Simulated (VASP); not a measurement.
Wanted: the native input for a VASP 6.6.1 run.

| Item | Value |
| --- | --- |
| Task | single point |
| Functional | r2SCAN |
| Potentials or basis | VASP PAW PBE potentials, release 64 (V_sv, W_sv) |
| Cutoff | 520 eV |
| k mesh | 7 × 7 × 7 |
| Occupations | fermi-dirac, width 0.1 eV |
| Spin | collinear spin, ferromagnetic start |
| Starting moments | [2.0, 0.0, 0.0, 0.0] μB |
| Dipole correction | no |
| Further INCAR settings | ALGO = Normal; EDIFF = 1e-07; NBANDS = 40 |

The system is VW3.

```
CELL_PARAMETERS angstrom
0.00000 3.08288 3.08288
3.08288 0.00000 3.08288
3.08288 3.08288 0.00000
ATOMIC_POSITIONS crystal
V 0.00000 0.00000 0.00000
W 0.25000 0.25000 0.25000
W 0.75000 0.75000 0.75000
W 0.50000 0.50000 0.50000
```

One way to write it, as run:

POSCAR

```
VW3
1.0
    0.0000000000      3.0828834711      3.0828834711
    3.0828834711      0.0000000000      3.0828834711
    3.0828834711      3.0828834711      0.0000000000
V W
1 3
Direct
    0.0000000000      0.0000000000      0.0000000000
    0.2500000000      0.2500000000      0.2500000000
    0.7500000000      0.7500000000      0.7500000000
    0.5000000000      0.5000000000      0.5000000000
```

INCAR.step1

```
SYSTEM = VW3
  ALGO = Normal
  EDIFF = 1E-4
  ENCUT = 520
  GGA = PE
  ISMEAR = -1
  ISPIN = 2
  LASPH = .TRUE.
  LCHARG = .FALSE.
  LMAXMIX = 4
  LREAL = .FALSE.
  LWAVE = .TRUE.
  MAGMOM = 2 0 0 0
  NBANDS = 40
  NELM = 150
  PREC = Accurate
  SIGMA = 0.1
```

INCAR.step2

```
SYSTEM = VW3
  ALGO = Normal
  EDIFF = 1E-7
  ENCUT = 520
  ISIF = 2
  ISMEAR = -1
  ISPIN = 2
  ISTART = 1
  LASPH = .TRUE.
  LCHARG = .FALSE.
  LMAXMIX = 4
  LMIXTAU = .TRUE.
  LORBIT = 11
  LREAL = .FALSE.
  LWAVE = .FALSE.
  MAGMOM = 2 0 0 0
  METAGGA = R2SCAN
  NBANDS = 40
  NELM = 150
  PREC = Accurate
  SIGMA = 0.1
```

KPOINTS

```
k-points
0
G
  7 7 7
  0 0 0
```

Potentials or basis: VASP PAW PBE potentials, release 64 (V_sv, W_sv).

Launch:

```console
$ cat potpaw_PBE.64/V_sv/POTCAR potpaw_PBE.64/W_sv/POTCAR > POTCAR
$ cp INCAR.step1 INCAR
$ mpirun -np 1 vasp_std > vasp.out
$ cp INCAR.step2 INCAR
$ mpirun -np 1 vasp_std > vasp.out
```

Results of the run:

```
Pressure                                              : 13.5 GPa
Net moment                                            : 0.00 μB per cell
Valence electrons inside the program's atomic spheres : V 11.67; W 12.17, 12.24 (each value once)
```

Caveat: the cell stands under pressure; the moments typed at the start vanished in this run; the PAW data sets were made with another functional, which shifts forces and pressure a little.

Wall time 3.5 min on 1 thread of Intel(R) Xeon(R) Platinum 8259CL CPU @ 2.50GHz (Skylake/Cascade Lake) (shared host), peak memory 0.26 GiB.
